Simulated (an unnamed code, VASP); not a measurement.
# MoSe2 in two plane-wave programs, part 3 of 3

One calculation is typed for both programs; each brings its own data sets. How far apart do they land? The cell is taken from a series of runs on this material, whose earlier steps may have relaxed, scaled, displaced or heated it; both programs get it as it stands.

VASP 6.6.1 and the unnamed code.

So far: Set-up; VASP: zone-centre phonons, LDA.

## Step 3: unnamed code: zone-centre phonons, LDA

Level of this step: the unnamed code beside VASP: Kohn-Sham DFT, plane waves, LDA (unnamed code).

The unnamed code runs on its PAW soft_1 files.

The same cell, functional (in two slightly different forms) and mesh now go to the unnamed code, which takes its cutoff from its data sets.

Contents of input.yaml:

```yaml
crystal:
  lattice:
    - [3.2324512715, 0.0, 0.0]
    - [-1.6162256357, 2.7993849177, 0.0]
    - [0.0, 0.0, 12.480321747]
  atoms:
    - { symbol: Mo, position: [0.3333333333, 0.6666666667, 0.25] }
    - { symbol: Mo, position: [0.6666666667, 0.3333333333, 0.75] }
    - { symbol: Se, position: [0.3333333333, 0.6666666667, 0.6170326355] }
    - { symbol: Se, position: [0.6666666667, 0.3333333333, 0.1170326355] }
    - { symbol: Se, position: [0.3333333333, 0.6666666667, 0.8829673645] }
    - { symbol: Se, position: [0.6666666667, 0.3333333333, 0.3829673645] }
kpoints:
  mp_grid: { grid: [9, 9, 2] }
hamiltonian:
  xc: lda
  pseudopotentials: { kind: paw, paw: { folder: soft_1 }, xc_functional: pbe }
scf:
  occupations: { method: fixed }
  lower_state_search: "off"
output:
  eigenvalues: true
phonons:
  method: dfpt
  dielectric: true
  rigid_motions: translations
  qmesh: [3, 3, 1]
  temperatures: { t_max: 1000, t_step: 50 }
  qpath:
    path:
      - [[0.0, 0.0, 0.0], [0.5, 0.0, 0.0], [0.33333333, 0.33333333, 0.0], [0.0, 0.0, 0.0], [0.0, 0.0, 0.5], [0.5, 0.0, 0.5], [0.33333333, 0.33333333, 0.5], [0.0, 0.0, 0.5]]
      - [[0.5, 0.0, 0.5], [0.5, 0.0, 0.0]]
      - [[0.33333333, 0.33333333, 0.0], [0.33333333, 0.33333333, 0.5]]
    npoints: 10
```

The run is started by

```console
$ dft run input.yaml --threads 18 --pin off --max-ram 92160MiB --backend cuda --events-out ev --progress --plain --runs-dir out
```

Numbers of over 12 decimals in the logs are rounded to 6 here.

Log:

```text
Warning: phonons: the dynamical matrix that this run interpolates holds no multipole term above the dipole-dipole one, and a site of this crystal is no centre of inversion, so its interpolated transverse optical and acoustic branches and sound speeds can stay off near Gamma, and the density of states and the thermodynamics with them. What a run solves at a wave vector of phonons.qpoints, Gamma apart, where the deck admits one, is free of this, and under fd what a larger phonons.supercell samples
Engine: dft, aarch64-unknown-linux-gnu
Pseudopotentials: kind: paw
Pseudopotential: Mo, paw, valence charge 14, recommended cutoff 420 eV (normal), soft_1/Mo.paw
Pseudopotential: Se, paw, valence charge 16, recommended cutoff 420 eV (normal), soft_1/Se.paw
Functional definition: SPW92
  exchange = slater_x
  correlation = pw_c
[...]
Crystal: 6 atoms, lattice volume = 112.933 Å³
Basis set: ecut = 420 eV, 2273 PW (Γ), exchange–correlation on 48×48×180 points (8 copies of the dense FFT grid, shifted against one another)
Bands: 56, of which v1, the nominal top of the filled ones, is band 46 counted from 1 (45 counted from 0)
Symmetry: 24 space group operations
k-points: 50 of 162 (irreducible under 2 space group operations, time reversal used)
Non-local potential: Mo, projectors of the file, l = 0: 3, l = 1: 2, l = 2: 2, l = 3: 1
Non-local potential: Se, projectors of the file, l = 0: 2, l = 1: 2, l = 2: 3, l = 3: 1
PAW form: soft (Blöchl's): semilocal exchange-correlation on the pseudo side does not see the compensation charge
PAW frozen core: Mo, regenerated for the run's functional, and the local potential with it (the file was generated under x = pbe(κ = 0.804, μ = 0.219515), c = pbe(β = 0.066725))
PAW frozen core: Se, regenerated for the run's functional, and the local potential with it (the file was generated under x = pbe(κ = 0.804, μ = 0.219515), c = pbe(β = 0.066725))
PAW one-centre angular grid: Mo, 590 points (default); XC on 64 Gauss nodes
PAW one-centre angular grid: Se, 590 points (default); XC on 64 Gauss nodes
Initial density: superposition of atomic densities (chi_scale 0.1, normalization cell, long waves kept (reshape's long-wave potential 0.07 eV rms))
Initial wavefunctions: pseudopotential atomic-orbital guess
[...]
Functional: x = slater, c = lda
SCF iter   1: F=—  HF=-31224.869809 eV  |F-HF|=—  |Δ(HF+E_count)|=         —  Δρ=4.47e-2  dr2=6.10e0  ethr=3.10e-3  ⟨swp⟩=4.8  Hψ=8600  notcnv=0  defer=292
preconditioner: auto → Resta (q_TF=auto, 2.637 Å⁻¹)  ε∞=6.4  [insulator: Δε(μ)=0.651 eV  Ē_g=8.987 eV  n_scr=40 (ndim 8)  ℏωp=21.0 eV  f_vac=0.007  ε∞_Penn≈6.4]
SCF iter   2: F=—  HF=-31223.687623 eV  |F-HF|=—  |Δ(HF+E_count)|=    1.18e0  Δρ=2.76e-2  dr2=1.51e0  ethr=3.10e-3  ⟨swp⟩=2.0  Hψ=3761  notcnv=0  defer=269
[...]
SCF iter  12: F=-31223.192283 eV  HF=-31223.192283 eV  |F-HF|=3.27e-11  |Δ(HF+E_count)|=  4.73e-11  Δρ=1.24e-7  dr2=3.63e-11  ethr=1.00e-12  ⟨swp⟩=13.1  Hψ=15467  notcnv=0
SCF 1 converged in 12 iterations: F = -31223.192283 eV  dr2 = 3.63e-11
  greatest PAW one-centre occupation: 1.000 electrons in one spin orbital (limit 2), on the Se atom at site 2 (counted from 0), in its partial waves of l = 2
[...]
NSCF: frozen V_eff on 1 k-points
[...]
NSCF: frozen V_eff on 1 k-points
[...]
NSCF: frozen V_eff on 1 k-points
[...]
NSCF: frozen V_eff on 1 k-points
[...]
NSCF: frozen V_eff on 24 k-points, pencils in batches of 32, up to order 224
[...]
NSCF: frozen V_eff on 24 k-points
[...]
DFPT response loops at q = (0, 0, 0) (fractional): preconditioner auto → Resta (q_TF=auto, 2.637 Å⁻¹)  ε∞=9.0 (no band partly filled); β = 1.00, the filter's whole step (`scf.mixing.beta` (0.50) is not read by the response loops at its default; to damp them type it under 1.00, their step now; it binds the ground state too); Anderson in place of MSR1; while a model of the screening serves, it and β = 1 on shorter waves in the place of filter and β
[...]
SCF 1 converged in 5 iterations: F = -31222.972771 eV  dr2 = 2.05e-8
[...]
SCF converged after 12 iterations
[...]
0.614243    -0.000000    -0.000000
       -0.000000     0.614243     0.000000
       -0.000000     0.000000     0.197248
  softest optical mode at Γ: 34.34 cm⁻¹; the repairs (sum rule, projections) moved no ω² at Γ by more than (0.62 cm⁻¹)²
  Born effective charges Z* (e; rows j = field, columns β = displacement):
    site 0:
        -1.89022    0.00000    0.00000
         0.00000   -1.89022   -0.00000
         0.00000   -0.00000   -1.30497
    site 1:
        -1.89022    0.00000    0.00000
         0.00000   -1.89022   -0.00000
         0.00000   -0.00000   -1.30497
    site 2:
         0.94511   -0.00000   -0.00000
        -0.00000    0.94511    0.00000
        -0.00000    0.00000    0.65249
    site 3:
         0.94511   -0.00000   -0.00000
        -0.00000    0.94511    0.00000
        -0.00000   -0.00000    0.65249
    site 4:
         0.94511   -0.00000   -0.00000
        -0.00000    0.94511    0.00000
        -0.00000   -0.00000    0.65249
    site 5:
         0.94511   -0.00000   -0.00000
        -0.00000    0.94511    0.00000
        -0.00000    0.00000    0.65249
  Z* charge neutrality: 2.421e-2 e pre-enforcement
  solved inside a basis spanned on kpoints, on 12×12×4 k-points, its susceptibility summed on 14×14×4: ε∞ is read to err by 9.3e-2, Z* by 2.4e-2 e (field_mesh: kpoints solves on kpoints); Z* is corrected for what the basis lacks
  optical modes at Γ without the LO–TO term, one row a degenerate level:
      ω (cm⁻¹)  modes    IR ((D/Å)²/amu)
         34.34      2             0.0000
         57.20      1             0.0000
        170.58      2             0.0000
[...]
optical modes at Γ + LO–TO along q̂ = [1.0000, 0.0000, 0.0000]:
      ω (cm⁻¹)  modes    IR ((D/Å)²/amu)
[...]
optical modes at Γ + LO–TO along q̂ = [0.0000, 1.0000, 0.0000]:
      ω (cm⁻¹)  modes    IR ((D/Å)²/amu)
[...]
optical modes at Γ + LO–TO along q̂ = [0.0000, 0.0000, 1.0000]:
      ω (cm⁻¹)  modes    IR ((D/Å)²/amu)
[...]
170.58      2             0.0000
        173.16      2             0.0000
        244.78      1             0.0000
        250.44      1             0.0000
        291.07      2             0.0000
        291.41      2             5.5240
        358.54      1             1.3164
        359.48      1             0.0000
--- Phonons (arbitrary-q DFPT): 3 irreducible q on the 3×3×1 mesh ---
  q = [0.0000, 0.0000, 0.0000] (star 1, of the zone-centre solve; hermiticity 8.95e-11, symmetrization 4.47e-11): 0.00 0.00 0.00 34.34 34.34 57.20 170.58 170.58 173.16 173.16 244.78 250.44 291.07 291.07 291.41 291.41 355.03 359.48
  q = [0.0000, 0.3333, 0.0000] (star 6, 6 solved perturbations in 540 linear systems a pass and spin channel, the states on 90 of 162 k-point pairs; hermiticity 1.15e-9, symmetrization 8.05e-13): 98.27 102.59 104.73 112.08 149.97 157.89 182.24 185.49 206.78 215.49 220.91 224.28 290.49 291.07 303.03 305.20 319.92 320.42
  q = [0.3333, 0.3333, 0.0000] (star 2, 4 solved perturbations in 216 linear systems a pass and spin channel, the states on 38 of 162 k-point pairs; hermiticity 6.10e-10, symmetrization 3.05e-10): 128.70 128.70 142.88 142.88 161.08 166.48 205.26 205.26 207.58 210.71 210.71 212.04 286.77 286.77 299.97 299.97 309.74 311.76
  sum rule: each row above includes the acoustic sum rule's correction from the zone centre's row sums; it moved no ω² by more than (0.62 cm⁻¹)²
  mesh force constants: q→R imaginary residual 0.00e0; ASR residual 1.360e-4 → 0.000e0 eV/Å²; symmetrization residual 1.421e-14 eV/Å²
  interpolated dispersion: 94 rows × 18 modes
  density of states and harmonic sums: on the 24×24×5 q-mesh, interpolated from the force constants of a 3×3×1 supercell (with the dipole–dipole term)
  largest difference from the sums on the solved wave vectors: F 7.55e-2 eV, S 1.04e-4 and C_V 2.86e-5 eV/K
  zero-point energy: 0.233496 eV/cell   skipped modes (ω ≤ 0): 3   left out of the sums: 5.79e-5 of the cell's modes: C_V's classical limit lies that fraction below 3 k_B per atom; for a crystal, a wire or a layer, F and S can be off by more, and a phonons.interpolated_qmesh denser along its periods is the remedy for the sampling
```

Elapsed: 13 s, on 1 × NVIDIA GB200 with 18 threads of Arm Neoverse V2, shared host; peak memory 3.7 GiB.

Reading the cycles: dr2 is the Hartree energy of the density residual (eV), the measure of convergence; HF is the Harris–Foulkes estimate of the energy, which meets the free energy F at convergence.

## Step 4: Side by side

Known differences besides the potentials themselves: fixed occupations in the unnamed code, narrow Gaussian smearing in VASP; VASP's run holds the zone centre alone; the data sets hold 92 valence electrons in the unnamed code (on its PAW soft_1 files) and 52 in VASP; the cutoff is 420 eV in the unnamed code and 500 eV in VASP; VASP's log shows a relativistic correction to its local exchange, the unnamed code's none. Total energies have different zeros and are not compared.

Compared:

```tsv
quantity	unnamed code	VASP	difference
ε∞ xx	17.11	17.18	-0.42 %
ε∞ yy	17.11	17.18	-0.42 %
ε∞ zz	9.93	10.15	-2.16 %
Born charge of Mo1 (mean of the diagonal) (e)	-1.70	-1.70	+0.01
Born charge of Se3 (mean of the diagonal) (e)	0.85	0.85	0.00
optical mode 1 to 2 (cm⁻¹)	34.3	34.3	0.0
optical mode 3 (cm⁻¹)	57.2	56.4	+1.36 %
optical mode 4 to 5 (cm⁻¹)	170.6	171.1	-0.28 %
optical mode 6 to 7 (cm⁻¹)	173.2	174.0	-0.51 %
optical mode 8 (cm⁻¹)	244.8	246.0	-0.51 %
optical mode 9 (cm⁻¹)	250.4	251.7	-0.49 %
optical mode 10 to 11 (cm⁻¹)	291.1	291.8	-0.25 %
optical mode 12 to 13 (cm⁻¹)	291.4	292.2	-0.25 %
optical mode 14 (cm⁻¹)	355.0	356.8	-0.50 %
optical mode 15 (cm⁻¹)	359.5	361.8	-0.64 %
```

Modes are paired by rising frequency, not by their patterns, so a pair may set unlike modes beside each other; they are those without the splitting of longitudinal modes.

## Step 5: What came out

| Quantity | Value |
| --- | --- |
| r.m.s. difference of the optical zone-centre modes, each program's sorted by frequency (zone-centre phonons, LDA) | 1.1 cm⁻¹ |
| difference in ε∞ zz (zone-centre phonons, LDA) | -2.2 % |

The r.m.s. difference of the optical zone-centre modes, each program's sorted by frequency is 1.1 cm⁻¹ (zone-centre phonons, LDA). The data sets hold unlike numbers of valence electrons (92 in the unnamed code and 52 in VASP), so part of the differences may come from the potentials. Among the rows given in per cent, the largest difference of the zone-centre phonons, LDA pair is in ε∞ zz, -2.2 %. Such differences can come from data sets, numerical settings and the points named under the comparisons, not from the functional's error against experiment.

[Lines on the potential files, build, host, timing and source positions are cut from VASP's logs without a mark.]

[Logs are printed without paths, hosts, clocks, repeated set-up lines and the standing remarks that a program may print on its own settings, such as how far it seeks lower states.]

[Hosts, paths, dates, database ids (printed as entryN), source tags and the programs' standing remarks are cut or masked in the printed files.]

[VASP runs that did not converge can be left out without a line of their own.]
